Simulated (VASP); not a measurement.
# ZnNi3N (Pm-3m) in VASP: further runs, part 2 of 2

VASP 6.6.1. The steps go on from the part before.

### 3 Single point, PBEsol+U, collinear spin, ferromagnetic start

File INCAR:

```
SYSTEM = ZnNi3N
  PREC = Accurate
  ENCUT = 520
  EDIFF = 1E-6
  ISMEAR = -1
  SIGMA = 0.1
  LREAL = .False.
  LASPH = .True.
  NELM = 150
  ALGO = Normal
  ISIF = 2
  LWAVE = .False.
  LCHARG = .True.
  ISPIN = 2
  MAGMOM = 0 2 2 2 0
  LORBIT = 11
  LMAXMIX = 4
  LDAU = .True.
  LDAUTYPE = 2
  LDAUL = -1 2 -1
  LDAUU = 0 4 0
  LDAUJ = 0 0 0
  LDAUPRINT = 1
  GGA = PS
  LELF = .True.
  LVHAR = .True.
  NBANDS = 36
```

File KPOINTS:

```
regular mesh
0
Gamma
  6 6 6
  0 0 0
```

File POSCAR:

```
ZnNi3N
1.0
    3.7270134300      0.0000000000      0.0000000000
    0.0000000000      3.7270134300      0.0000000000
    0.0000000000      0.0000000000      3.7270134300
Zn Ni N
1 3 1
Direct
    0.0000000000      0.0000000000      0.0000000000
    0.0000000000      0.5000000000      0.5000000000
    0.5000000000      0.5000000000      0.0000000000
    0.5000000000      0.0000000000      0.5000000000
    0.5000000000      0.5000000000      0.5000000000
```

Potentials or basis: VASP PAW PBE potentials, release 64 (Zn, Ni, N).

Launch:

```console
cat potpaw_PBE.64/Zn/POTCAR potpaw_PBE.64/Ni/POTCAR potpaw_PBE.64/N/POTCAR > POTCAR
mpirun -np 1 vasp_std > vasp.out
```

OUTCAR:

```text
SYSTEM = ZnNi3N
   PREC = Accurate
   ENCUT = 520
   EDIFF = 1E-6
   ISMEAR = -1
   LREAL = .False.
   LASPH = .True.
   NELM = 150
   ISIF = 2
   ISPIN = 2
   LORBIT = 11
   GGA = PS

 ion  position               nearest neighbor table
   1  0.000  0.000  0.000-   2 2.64   3 2.64   4 2.64   2 2.64   4 2.64   2 2.64   3 2.64   2 2.64
                             3 2.64   4 2.64   4 2.64   3 2.64
   2  0.000  0.500  0.500-   5 1.86   5 1.86   4 2.64   1 2.64   1 2.64   3 2.64   1 2.64   4 2.64
                             1 2.64   3 2.64   4 2.64   3 2.64   3 2.64   4 2.64
   3  0.500  0.500  0.000-   5 1.86   5 1.86   4 2.64   1 2.64   2 2.64   4 2.64   2 2.64   1 2.64
                             4 2.64   4 2.64   1 2.64   2 2.64   2 2.64   1 2.64
   4  0.500  0.000  0.500-   5 1.86   5 1.86   3 2.64   1 2.64   1 2.64   3 2.64   2 2.64   3 2.64
                             2 2.64   3 2.64   1 2.64   2 2.64   1 2.64   2 2.64
   5  0.500  0.500  0.500-   2 1.86   3 1.86   4 1.86   3 1.86   4 1.86   2 1.86

  LATTYP: Found a simple cubic cell.
 ALAT       =     3.7270134300

  Lattice vectors:

 A1 = (   3.7270134300,   0.0000000000,   0.0000000000)
 A2 = (   0.0000000000,   3.7270134300,   0.0000000000)
[... 1835 lines left out ...]
  Total       -3.7180174     -3.7180174     -3.7180174      0.0000000      0.0000000      0.0000000
  in kB     -115.0639096   -115.0639096   -115.0639096      0.0000000      0.0000000      0.0000000
  external PRESSURE =    -115.0639096 kB  Pullay stress =       0.0000000 kB

 VOLUME and BASIS-vectors are now :
 -----------------------------------------------------------------------------
  energy-cutoff  :      520.00
  volume of cell :       51.77
      direct lattice vectors                 reciprocal lattice vectors
     3.727013430  0.000000000  0.000000000     0.268311349  0.000000000  0.000000000
     0.000000000  3.727013430  0.000000000     0.000000000  0.268311349  0.000000000
     0.000000000  0.000000000  3.727013430     0.000000000  0.000000000  0.268311349

 POSITION                                       TOTAL-FORCE (eV/Angst)
 -----------------------------------------------------------------------------------
      0.00000      0.00000      0.00000         0.000000      0.000000      0.000000
      0.00000      1.86351      1.86351         0.000000      0.000000      0.000000
      1.86351      1.86351      0.00000         0.000000      0.000000      0.000000
      1.86351      0.00000      1.86351         0.000000      0.000000      0.000000
      1.86351      1.86351      1.86351         0.000000      0.000000      0.000000
 -----------------------------------------------------------------------------------
    total drift:                                0.000000      0.000000      0.000000

  FREE ENERGIE OF THE ION-ELECTRON SYSTEM (eV)
  ---------------------------------------------------
  free  energy   TOTEN  =       -22.8197462850 eV

  energy  without entropy=      -22.7477863226  energy(sigma->0) =      -22.78376630

 total charge

# of ion       s       p       d       tot
------------------------------------------
    1        0.563   0.451   9.748  10.762
    2        0.423   0.554   8.674   9.651
    3        0.423   0.554   8.674   9.651
    4        0.423   0.554   8.674   9.651
    5        1.225   2.481   0.000   3.706
--------------------------------------------------
tot          3.056   4.594  35.771  43.421

 magnetization (x)

# of ion       s       p       d       tot
------------------------------------------
    1        0.000   0.000  -0.000   0.000
    2       -0.000  -0.000   0.000   0.000
    3       -0.000  -0.000   0.000   0.000
    4       -0.000  -0.000   0.000   0.000
    5        0.000   0.000   0.000   0.000
--------------------------------------------------
tot          0.000   0.000   0.000   0.000
```

OSZICAR:

```text
N       E                     dE             d eps       ncg     rms          rms(c)
DAV:   1     0.359939644122E+03    0.35994E+03   -0.21624E+04  2968   0.194E+03
DAV:   2     0.173758989501E+02   -0.34256E+03   -0.31421E+03  2904   0.377E+02
DAV:   3    -0.234514980505E+02   -0.40827E+02   -0.39078E+02  3088   0.145E+02
DAV:   4    -0.245963491562E+02   -0.11449E+01   -0.11392E+01  3220   0.252E+01
DAV:   5    -0.246129485675E+02   -0.16599E-01   -0.16596E-01  3652   0.260E+00    0.289E+01
DAV:   6    -0.253253306564E+02   -0.71238E+00   -0.23358E+01  3488   0.796E+01    0.193E+01
DAV:   7    -0.226308434891E+02    0.26945E+01   -0.88108E+00  3376   0.796E+01    0.826E+00
DAV:   8    -0.227821528453E+02   -0.15131E+00   -0.16992E+00  3488   0.140E+01    0.381E+00
DAV:   9    -0.228037789396E+02   -0.21626E-01   -0.12696E-01  3496   0.588E+00    0.148E+00
DAV:  10    -0.228133765946E+02   -0.95977E-02   -0.39142E-02  3488   0.198E+00    0.454E-01
DAV:  11    -0.228180207778E+02   -0.46442E-02   -0.10468E-02  3636   0.101E+00    0.268E-01
DAV:  12    -0.228194425646E+02   -0.14218E-02   -0.25243E-03  3412   0.521E-01    0.106E-01
DAV:  13    -0.228196980534E+02   -0.25549E-03   -0.72210E-04  3320   0.233E-01    0.589E-02
DAV:  14    -0.228197394537E+02   -0.41400E-04   -0.12654E-04  3496   0.925E-02    0.279E-02
DAV:  15    -0.228197455605E+02   -0.61068E-05   -0.24017E-05  3332   0.354E-02    0.176E-02
DAV:  16    -0.228197462850E+02   -0.72446E-06   -0.38590E-06  2688   0.164E-02
   1 F= -.22819746E+02 E0= -.22783766E+02  d E =-.719600E-01  mag=     0.0001
```

stdout:

```text
POSCAR found type information on POSCAR ZnNiN
 POSCAR found :  3 types and       5 ions
 scaLAPACK will be used
 -----------------------------------------------------------------------------
|                                                                             |
|                                                                             |
|     You enforced a specific xc type in the INCAR file but a different       |
|     I HOPE YOU KNOW WHAT YOU ARE DOING!                                     |
|                                                                             |
 -----------------------------------------------------------------------------

 LDA part: xc-table for (Slater+PW92), standard interpolation
 POSCAR, INCAR and KPOINTS ok, starting setup
 FFT: planning ... GRIDC
 FFT: planning ... GRID_SOFT
 FFT: planning ... GRID
 WAVECAR not read
 entering main loop
```

Run time: 3.1 min. Hardware: 1 thread of AMD EPYC 7R13, shared host; peak memory 0.18 GiB.

What came out:

| Property | Result |
| --- | --- |
| Free energy | -22.8197 eV |
| Pressure | -11.5 GPa |
| Net moment | 0.00 μB per cell |
| Valence electrons inside the program's atomic spheres | Zn 10.76; Ni 9.65; N 3.71 |

Eigenvalues of the final occupation matrices:
```csv
site,spin,trace,eigenvalues
site 2 d,1,4.36,0.74 0.89 0.91 0.91 0.91
site 2 d,2,4.36,0.74 0.89 0.91 0.91 0.91
site 3 d,1,4.36,0.74 0.89 0.91 0.91 0.91
site 3 d,2,4.36,0.74 0.89 0.91 0.91 0.91
site 4 d,1,4.36,0.74 0.89 0.91 0.91 0.91
site 4 d,2,4.36,0.74 0.89 0.91 0.91 0.91
```

Caveat: the starting moments collapsed, and a magnetic state may lie lower; the PAW data sets were made with another functional, which shifts forces and pressure a little. The state reached can hang on the start; a lower one may exist.
